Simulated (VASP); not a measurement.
# AlRh (Pm-3m) in VASP: notebook, part 2 of 2

VASP 6.6.1. The steps go on from the part before.

## 4. Single point, PBEsol

This run uses another cell than the first one, of 13.53 Å³/atom, 1.051 times its volume.

Contents of INCAR:

```
ALGO = Normal
EDIFF = 1E-7
ENCUT = 520
GGA = PS
ISIF = 2
ISMEAR = -1
LASPH = T
LCHARG = F
LREAL = F
LWAVE = F
NBANDS = 16
NELM = 60
PREC = Accurate
SIGMA = 0.05
```

Contents of KPOINTS:

```
k-points
0
Gamma
  10 10 10
```

Contents of POSCAR:

```
AlRh
1.0
    3.0019270663      0.0000000000      0.0000000000
    0.0000000000      3.0019270663      0.0000000000
    0.0000000000      0.0000000000      3.0019270663
Al Rh
1 1
Direct
    0.0000000000      0.0000000000      0.0000000000
    0.5000000000      0.5000000000      0.5000000000
```

Potentials or basis: VASP PAW PBE potentials, release 64 (Al, Rh_pv).

Run with:

```console
$ cat potpaw_PBE.64/Al/POTCAR potpaw_PBE.64/Rh_pv/POTCAR > POTCAR
$ mpirun -np 1 vasp_std > vasp.out
```

OUTCAR:

```text
EDIFF = 1E-7
   ENCUT = 520
   GGA = PS
   ISIF = 2
   ISMEAR = -1
   LASPH = T
   LREAL = F
   NELM = 60
   PREC = Accurate

 ion  position               nearest neighbor table
   1  0.000  0.000  0.000-   2 2.60   2 2.60   2 2.60   2 2.60   2 2.60   2 2.60   2 2.60   2 2.60

   2  0.500  0.500  0.500-   1 2.60   1 2.60   1 2.60   1 2.60   1 2.60   1 2.60   1 2.60   1 2.60

  LATTYP: Found a simple cubic cell.
 ALAT       =     3.0019270663

  Lattice vectors:

 A1 = (   3.0019270663,   0.0000000000,   0.0000000000)
 A2 = (   0.0000000000,   3.0019270663,   0.0000000000)
 A3 = (   0.0000000000,   0.0000000000,   3.0019270663)

Analysis of symmetry for initial positions (statically):
=====================================================================
 Subroutine PRICEL returns:
 Original cell was already a primitive cell.

 Routine SETGRP: Setting up the symmetry group for a
 simple cubic supercell.

 Subroutine GETGRP returns: Found 48 space group operations
 (whereof 48 operations were pure point group operations)
 out of a pool of 48 trial point group operations.

The static configuration has the point symmetry O_h .

Analysis of symmetry for dynamics (positions and initial velocities):
=====================================================================
 Subroutine PRICEL returns:
 Original cell was already a primitive cell.

 Routine SETGRP: Setting up the symmetry group for a
 simple cubic supercell.

 Subroutine GETGRP returns: Found 48 space group operations
 (whereof 48 operations were pure point group operations)
 out of a pool of 48 trial point group operations.

The dynamic configuration has the point symmetry O_h .

 Subroutine INISYM returns: Found 48 space group operations
 (whereof 48 operations are pure point group operations),
[... 105 lines left out ...]
   TEBEG  =    0.0;   TEEND  =   0.0 temperature during run
   PSTRESS=    0.0 pullay stress
   NELECT =      18.0000    total number of electrons
   NUPDOWN=      -1.0000    fix difference up-down
   EMIN   =  10.00;   EMAX   =-10.00  energy-range for DOS
   EFERMI =   0.00;   METHOD = LEGACY
   ISMEAR =    -1;   SIGMA  =   0.05  broadening in eV -4-tet -1-fermi 0-gaus
   EFERMI_NEDOS =   21; number of points for ismear=-14 and -15
   IALGO  =     38    algorithm
   IMIX   =      4    mixing-type and parameters
     AMIX     =   0.40;   BMIX     =  1.00
     AMIX_MAG =   1.60;   BMIX_MAG =  1.00
  volume/ion in A,a.u.               =      13.53        91.28
  Fermi-wavevector in a.u.,A,eV,Ry     =   1.429219  2.700833 27.792182  2.042668
  Thomas-Fermi vector in A             =   2.549197
   LORBIT       =      0    0 simple, 1 ext, 2 COOP (PROOUT), +10 PAW based schemes
   GGA     = PS    functional components
   LHFCALC =     F    Hartree Fock is set to
   AEXX    =    0.0000 exact exchange contribution
   IVDW    =     0    specifies the selected vdW correction
   LEPSILON=     F    determine dielectric tensor
   LRPA    =     F    only Hartree local field effects (RPA)
 non-spin polarized calculation
  energy-cutoff  :      520.00
  volume of cell :       27.05
 maximum number of plane-waves:       740
 NGX is ok and might be reduce to    24
   NGX = 11   NGY = 11   NGZ = 11

 number of electron      17.9999994 magnetization

 Free energy of the ion-electron system (eV)
  ---------------------------------------------------
  ext. energy  EPLUGINS =         0.00000000
  ---------------------------------------------------
  free energy    TOTEN  =       -14.39823035 eV

  energy without entropy =      -14.39412554  energy(sigma->0) =      -14.39617794

 E-fermi :  11.1842     XC(G=0): -12.6362

 val. band max:       11.1428709866   @ k =   0.5000   0.3000   0.3000
 cond. band min:      11.2172082635   @ k =   0.5000   0.3000   0.0000
 fundamental gap:      0.0743372768
 Fermi energy:        11.1841986964

 k-point     1 :       0.0000    0.0000    0.0000
  band No.  band energies     occupation
      1     -35.4527      2.00000
      2     -35.4527      2.00000
      3     -35.4527      2.00000
      4       0.4969      2.00000
      5       6.3539      2.00000
      6       6.3539      2.00000
[... 433 lines left out ...]
      3     -35.4567      2.00000
      4       2.3973      2.00000
      5       6.4518      2.00000
      6       6.8966      2.00000
[... 8 lines left out ...]
     15      24.4445      0.00000
     16      25.2767      0.00000

 [... further k-points ...]
[... 5 lines left out ...]
  --------------------------------------------------------------------------------------
  -------------------------------------------------------------------------------------
  Total       -0.9994226     -0.9994226     -0.9994226      0.0000000      0.0000000      0.0000000
  in kB      -59.1915016    -59.1915016    -59.1915016      0.0000000      0.0000000      0.0000000
  external PRESSURE =     -59.1915016 kB  Pullay stress =       0.0000000 kB

 VOLUME and BASIS-vectors are now :
 -----------------------------------------------------------------------------
  energy-cutoff  :      520.00
  volume of cell :       27.05
      direct lattice vectors                 reciprocal lattice vectors
     3.001927066  0.000000000  0.000000000     0.333119352  0.000000000  0.000000000
     0.000000000  3.001927066  0.000000000     0.000000000  0.333119352  0.000000000
     0.000000000  0.000000000  3.001927066     0.000000000  0.000000000  0.333119352

 POSITION                                       TOTAL-FORCE (eV/Angst)
 -----------------------------------------------------------------------------------
      0.00000      0.00000      0.00000         0.000000      0.000000      0.000000
      1.50096      1.50096      1.50096         0.000000      0.000000      0.000000
 -----------------------------------------------------------------------------------
    total drift:                                0.000000     -0.000000     -0.000000

  FREE ENERGIE OF THE ION-ELECTRON SYSTEM (eV)
  ---------------------------------------------------
  free  energy   TOTEN  =       -14.3982303477 eV

  energy  without entropy=      -14.3941255355  energy(sigma->0) =      -14.39617794
```

OSZICAR:

```text
N       E                     dE             d eps       ncg     rms          rms(c)
DAV:   1     0.132415282678E+03    0.13242E+03   -0.10372E+04  1824   0.111E+03
DAV:   2    -0.128389272767E+02   -0.14525E+03   -0.13911E+03  2088   0.320E+02
DAV:   3    -0.150149691355E+02   -0.21760E+01   -0.21729E+01  2120   0.422E+01
DAV:   4    -0.150312093777E+02   -0.16240E-01   -0.16240E-01  2224   0.381E+00
DAV:   5    -0.150314853409E+02   -0.27596E-03   -0.27596E-03  2128   0.495E-01    0.104E+01
DAV:   6    -0.145368113029E+02    0.49467E+00   -0.24182E+00  1848   0.180E+01    0.248E+00
DAV:   7    -0.144203508855E+02    0.11646E+00   -0.27042E-01  1856   0.637E+00    0.198E+00
DAV:   8    -0.143986823027E+02    0.21669E-01   -0.22502E-02  2048   0.121E+00    0.229E-01
DAV:   9    -0.143982567459E+02    0.42556E-03   -0.44810E-04  2272   0.152E-01    0.128E-01
DAV:  10    -0.143982324234E+02    0.24323E-04   -0.38639E-05  2152   0.703E-02    0.661E-03
DAV:  11    -0.143982308763E+02    0.15471E-05   -0.19342E-06  2296   0.160E-02    0.488E-03
DAV:  12    -0.143982303591E+02    0.51715E-06   -0.54895E-08  1432   0.241E-03    0.228E-04
DAV:  13    -0.143982303477E+02    0.11371E-07   -0.43844E-09  1064   0.580E-04
   1 F= -.14398230E+02 E0= -.14396178E+02  d E =-.410481E-02
```

Wall time 8 s (1 thread of Intel Xeon 6975P-C (Granite Rapids), shared host); peak memory 0.14 GiB.

What came out:

```
Free energy            : -14.3982 eV
Pressure               : -5.9 GPa
Band gap on the k mesh : none (metal or under the smearing width)
```

Caveat: the PAW data sets were made with another functional, which shifts forces and pressure a little.

## 5. Overview

```csv
cell,gap on the mesh (eV),pressure (GPa)
"Pm-3m, 12.87 Å³/atom",none,4.5
"Pm-3m, 13.2 Å³/atom",none,-1.1
"Pm-3m, 13.53 Å³/atom",none,-5.9
```

Alike in all rows: task single point; level PBEsol; potentials or basis VASP PAW PBE potentials, release 64 (Al, Rh_pv); no spin polarisation; k mesh 10 × 10 × 10; cutoff (eV) 520; smearing fermi-dirac 0.05 eV.

Every run on the cell as given and a fine mesh finds a metal.

Caveats: the PAW data sets were made with another functional, which shifts forces and pressure a little.

Absolute energies hang on the potentials; compare differences alone.
